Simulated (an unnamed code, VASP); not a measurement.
# Thermal mismatch stress and wafer bow of a (100)-textured SrTiO₃ film on Si(100)

## What is wanted

A 500 nm film of cubic perovskite SrTiO₃ is free of stress at its process temperature and is then cooled by 200 K on a 150 mm silicon wafer. Two numbers are needed: the film stress, which bears on cracking, and the wafer bow, which bears on lithography and chucking. Only the thermal part is treated. Stress built in during growth adds to it.

## Model

**Strain.** On cooling by $\Delta T$ from the process temperature $T_p$, a free film would shrink by $\int\alpha_f\,dT$ and the wafer by $\int\alpha_s\,dT$. The wafer is over a thousand times thicker, so the film must take the wafer's in-plane size. With expansion coefficients taken as constant,

$$\epsilon=\int_{T_p-\Delta T}^{T_p}(\alpha_f-\alpha_s)\,dT=(\alpha_f-\alpha_s)\,\Delta T ,$$

which is positive, meaning tension, when the film would shrink more.

**Stress.** For a cubic crystal with a cube axis along the normal and equal in-plane strains $\epsilon$, Hooke's law reads

$$\sigma=(C_{11}+C_{12})\,\epsilon+C_{12}\,\epsilon_\perp,\qquad 0=2C_{12}\,\epsilon+C_{11}\,\epsilon_\perp .$$

The second equation states that the surface is free. It gives $\epsilon_\perp=-2C_{12}\epsilon/C_{11}$, and hence

$$\sigma=M\epsilon,\qquad M_{100}=C_{11}+C_{12}-\frac{2C_{12}^2}{C_{11}} .$$

No in-plane direction appears in this result. Grains that share the (100) normal but are rotated about it therefore carry the same stress, and a textured film behaves like a single crystal here.

**Curvature.** Let $z$ run from the wafer's midplane towards the film, and let the wafer strain be $e_0-\kappa z$, with $\kappa$ positive when the film side is concave. The film is treated as a thin sheet at $z=h_s/2$. With no external load, the forces balance:

$$\sigma h_f+\int_{-h_s/2}^{h_s/2}M_s(e_0-\kappa z)\,dz=\sigma h_f+M_sh_se_0=0 .$$

The moments about the midplane balance as well:

$$\frac{\sigma h_fh_s}{2}+\int_{-h_s/2}^{h_s/2}M_s(e_0-\kappa z)\,z\,dz=\frac{\sigma h_fh_s}{2}-\frac{M_s\kappa h_s^3}{12}=0 .$$

This is Stoney's formula,

$$\kappa=\frac{6\sigma h_f}{M_sh_s^2}.$$

**Bow.** A cap of radius $R=1/\kappa$ sags by $R-\sqrt{R^2-D^2/4}$. For $D\ll R$ this becomes $\delta=\kappa D^2/8$.

**Stored energy.** Two in-plane directions each contribute $\tfrac12\sigma\epsilon$ per volume, so the energy per area is $\mathcal G=\sigma\epsilon h_f=M_f\epsilon^2h_f$.

## Working

| quantity | symbol | value | unit | origin |
| --- | --- | --- | --- | --- |
| elastic constant C₁₁ of the film | $C_{11}$ | 311.9 | GPa | computed [1] |
| elastic constant C₁₂ of the film | $C_{12}$ | 96.6 | GPa | computed [1] |
| elastic constant C₁₁ of the wafer | $C^s_{11}$ | 165.64 | GPa | measured [2] |
| elastic constant C₁₂ of the wafer | $C^s_{12}$ | 63.940 | GPa | measured [3] |
| linear expansion coefficient of the film | $\alpha_f$ | 9.4 | 10⁻⁶/K | measured [4] |
| linear expansion coefficient of the wafer | $\alpha_s$ | 2.6 | 10⁻⁶/K | measured [5] |
| cooling from the stress-free temperature | $\Delta T$ | 200 | K | chosen condition |
| film thickness | $h_f$ | 500 | nm | chosen condition |
| wafer thickness | $h_s$ | 675 | µm | chosen condition |
| wafer diameter | $D$ | 150 | mm | chosen condition |
| measured C₁₁ of the film material | $C^m_{11}$ | 322 | GPa | measured [6] |
| measured C₁₂ of the film material | $C^m_{12}$ | 104 | GPa | measured [6] |

[1] Computed: VASP 6.6.1, plane waves and PAW, Kohn-Sham DFT, PBE.

[2] Measured: a printed reference work on temperature effects in silicon MEMS resonant accelerometers; C11; single crystal; Compiled literature constant used as simulation input; temperature and doping not stated, presumably near room temperature.

[3] Measured: a printed reference work on temperature effects in silicon MEMS resonant accelerometers; C12; single crystal; Compiled literature constant used as simulation input; temperature and doping not stated, presumably near room temperature.

[4] Measured: a printed reference work on linear thermal expansion coefficients of inorganic compounds; linear coefficient; 300 K.

[5] Measured: a printed reference work on physical constants and properties of common semiconductors; linear coefficient; 300 K.

[6] Measured: "Resonant Ultrasound Spectroscopy for Irregularly-Shaped Samples and its Application to Uranium Ditelluride" (2023, arXiv:2303.03473); resonant ultrasound spectroscopy; sample A, polished rectangular parallelepiped.

The biaxial modulus of the film, from the computed elastic constants, is

$$M_f=311.9+96.6-\frac{2\times96.6^2}{311.9}=408.5-59.84=348.7\ \text{GPa}.$$

The same law for the wafer gives

$$M_s=165.64+63.940-\frac{2\times63.940^2}{165.64}=229.6-49.36=180.2\ \text{GPa}.$$

The mismatch strain is

$$\epsilon=(9.4-2.6)\times10^{-6}\ \text{K}^{-1}\times200\ \text{K}=1.36\times10^{-3}.$$

The film stress follows, with 1 GPa = 1000 MPa:

$$\sigma=348.7\ \text{GPa}\times1.36\times10^{-3}=474.2\ \text{MPa}.$$

In SI units the curvature is

$$\kappa=\frac{6\times474.2\times10^{6}\ \text{Pa}\times500\times10^{-9}\ \text{m}}{180.2\times10^{9}\ \text{Pa}\times(675\times10^{-6}\ \text{m})^2}=0.01733\ \text{m}^{-1},$$

and the bow is

$$\delta=\frac{0.01733\ \text{m}^{-1}\times(0.150\ \text{m})^2}{8}=48.7\ \mu\text{m}.$$

This is small beside the wafer thickness, so linear plate theory holds. The stored energy is

$$\mathcal G=348.7\times10^{9}\ \text{Pa}\times(1.36\times10^{-3})^2\times500\times10^{-9}\ \text{m}=0.32\ \text{J/m}^2.$$

For a check on the film stiffness, the constants measured by resonant ultrasound on a polished bulk sample give

$$M_m=322+104-\frac{2\times104^2}{322}=426-67.18=358.8\ \text{GPa},$$

$$\sigma_m=358.8\ \text{GPa}\times1.36\times10^{-3}=488\ \text{MPa}.$$

| quantity | by hand | reference | unit | hand value less reference |
| --- | --- | --- | --- | --- |
| biaxial modulus of the film | 348.7 | 358.8 (a) | GPa | −10 (−2.8 %) |
| curvature | 0.01733 | 0.01724 (b) | 1/m | +9.0×10⁻⁵ (+0.5 %) |

(a) The same law with the measured elastic constants in the data.

(b) Exact result for a bonded bilayer of any thickness ratio (Timoshenko), same moduli and strain.

The curvature comparison uses the same moduli and strain on both sides, so it tests only the thin-film step. The small excess can be traced. At its top face the wafer is compressed by $-e_0+\kappa h_s/2=4\sigma h_f/(M_sh_s)$, which relieves the film of a fraction $4M_fh_f/(M_sh_s)$ of its strain, about 0.6 %. Stoney's formula ignores this relief. It also ignores the slightly longer lever arm of a film of finite thickness, which returns a little under 0.1 %.

## Answer and its doubt

The thermal mismatch leaves a tensile stress of about 474 MPa, and the wafer bows by about 48.7 µm, concave on the film side.

The largest doubt in the thermal part lies in the expansion coefficients, which are room-temperature values. Stress and bow are proportional to $\alpha_f-\alpha_s$, so an error of $0.5\times10^{-6}$/K in that difference moves both by about 7 %. Silicon's coefficient rises markedly with temperature, which lowers the mismatch; the rise of the film's own coefficient works against this. A doubt of roughly 10 % on the thermal part is reasonable.

The cooling interval matters more than any material constant. Crystalline SrTiO₃ is often deposited hot enough that the drop to room temperature is well above 200 K. Stress and bow then grow in proportion to $\Delta T$, and the stored energy grows as its square.

On cracking, a crack through the film relaxes a strip of some width $w$ and creates a crack of depth $h_f$. The energy released per crack area is therefore about $\mathcal Gw/h_f$. With $w$ a few times $h_f$ this is roughly 1 J/m², against a rough few J/m² needed to break a brittle oxide. The film should survive the thermal stress alone, but the margin is not wide enough to ignore tensile growth stress or a hotter process.

## What would do better

The most useful measurement is wafer curvature before deposition, after deposition while still hot, and during cooling. Stoney's formula turns each change of curvature into a film stress without needing the film's modulus. The change on deposition gives the growth stress, and the slope on cooling gives $M_f(\alpha_f-\alpha_s)$ for the actual film, including any porosity. Failing that, expansion data for both materials over the whole interval should replace the constant coefficients in the strain integral.

## What the stiffness miss says about SrTiO₃

The computed modulus is 2.8 % low, although the computed $C_{12}$ is about 7 % low. The reason lies in the free surface. The derivative $\partial M/\partial C_{12}=1-4C_{12}/C_{11}$ is only about −0.2 here, because a larger $C_{12}$ stiffens the plane but also lets the film relax more along its normal. The derivative with respect to $C_{11}$ is about 1.2, so the low $C_{11}$ causes the miss, and the low $C_{12}$ offsets a small part of it.

A low $C_{11}$ is the usual sign of the PBE functional, which makes the cell too large and the bonds too soft. The error of the functional is probably larger than the miss, as the following argument shows. SrTiO₃ is known for its soft polar and tilting modes, yet in the cubic structure every atom sits at a centre of inversion, so a uniform strain shifts no atom against the others to first order. The soft modes therefore leave the static constants alone. They can act through their thermal motion, whose mean square amplitude responds to strain and so softens the warm crystal. The cubic phase exists only above the tilting transition, so the measured constants contain thermal softening, typically a few per cent, which the static calculation lacks. This brings the two values closer together than the functional alone would.

Wall times in the study that this comes from, which may hold more runs than are used here, on shared hosts:

| program | run | level | formula | atoms | k-mesh | cutoff | hardware | runs | wall time |
| --- | --- | --- | --- | --- | --- | --- | --- | --- | --- |
| unnamed code | cell relaxation | PBEsol | Si | 2 | 9×9×9 | 420 eV | 8 threads of AMD EPYC 7R43 (Zen 3) | 1 | 5 s |
| VASP | cell relaxation | PBE | SrTiO3 | 5 | 7×7×7 | 520 eV | 4 MPI ranks of Intel Xeon 6975P-C (Granite Rapids) | 2 | not given |
| VASP | SCF | PBE | SrTiO3 | 5 | 7×7×7 | 520 eV | 4 MPI ranks of Intel Xeon 6975P-C (Granite Rapids) | 9 | not given |
| VASP | SCF and bands | PBE | SrTiO3 | 5 | 7×7×7 | 520 eV | 4 MPI ranks of Intel Xeon 6975P-C (Granite Rapids) | 1 | not given |
| VASP | SCF and DOS | PBE | SrTiO3 | 5 | 10×10×10 | 520 eV | 4 MPI ranks of Intel Xeon 6975P-C (Granite Rapids) | 1 | not given |
| VASP | finite displacements and strains | PBE | SrTiO3 | 5 | 7×7×7 | 560 eV | 4 MPI ranks of Intel Xeon 6975P-C (Granite Rapids) | 1 | not given |
| VASP | SCF and optical response | PBE | SrTiO3 | 5 | 10×10×10 | 520 eV | 4 MPI ranks of Intel Xeon 6975P-C (Granite Rapids) | 1 | not given |
| VASP | SCF and bands | PBE, spin-orbit | SrTiO3 | 5 | 6×6×6 | 520 eV | 4 MPI ranks of Intel Xeon 6975P-C (Granite Rapids) | 1 | not given |
| VASP | SCF | PBE | SrTiO3 | 5 | 4×4×4 | 520 eV | 4 MPI ranks of Intel Xeon 6975P-C (Granite Rapids) | 1 | not given |
| VASP | SCF and bands | HSE06 | SrTiO3 | 5 | 4×4×4 | 520 eV | 4 MPI ranks of Intel Xeon 6975P-C (Granite Rapids) | 1 | not given |

[Starting structures of one or more of these runs were taken from the Crystallography Open Database.]
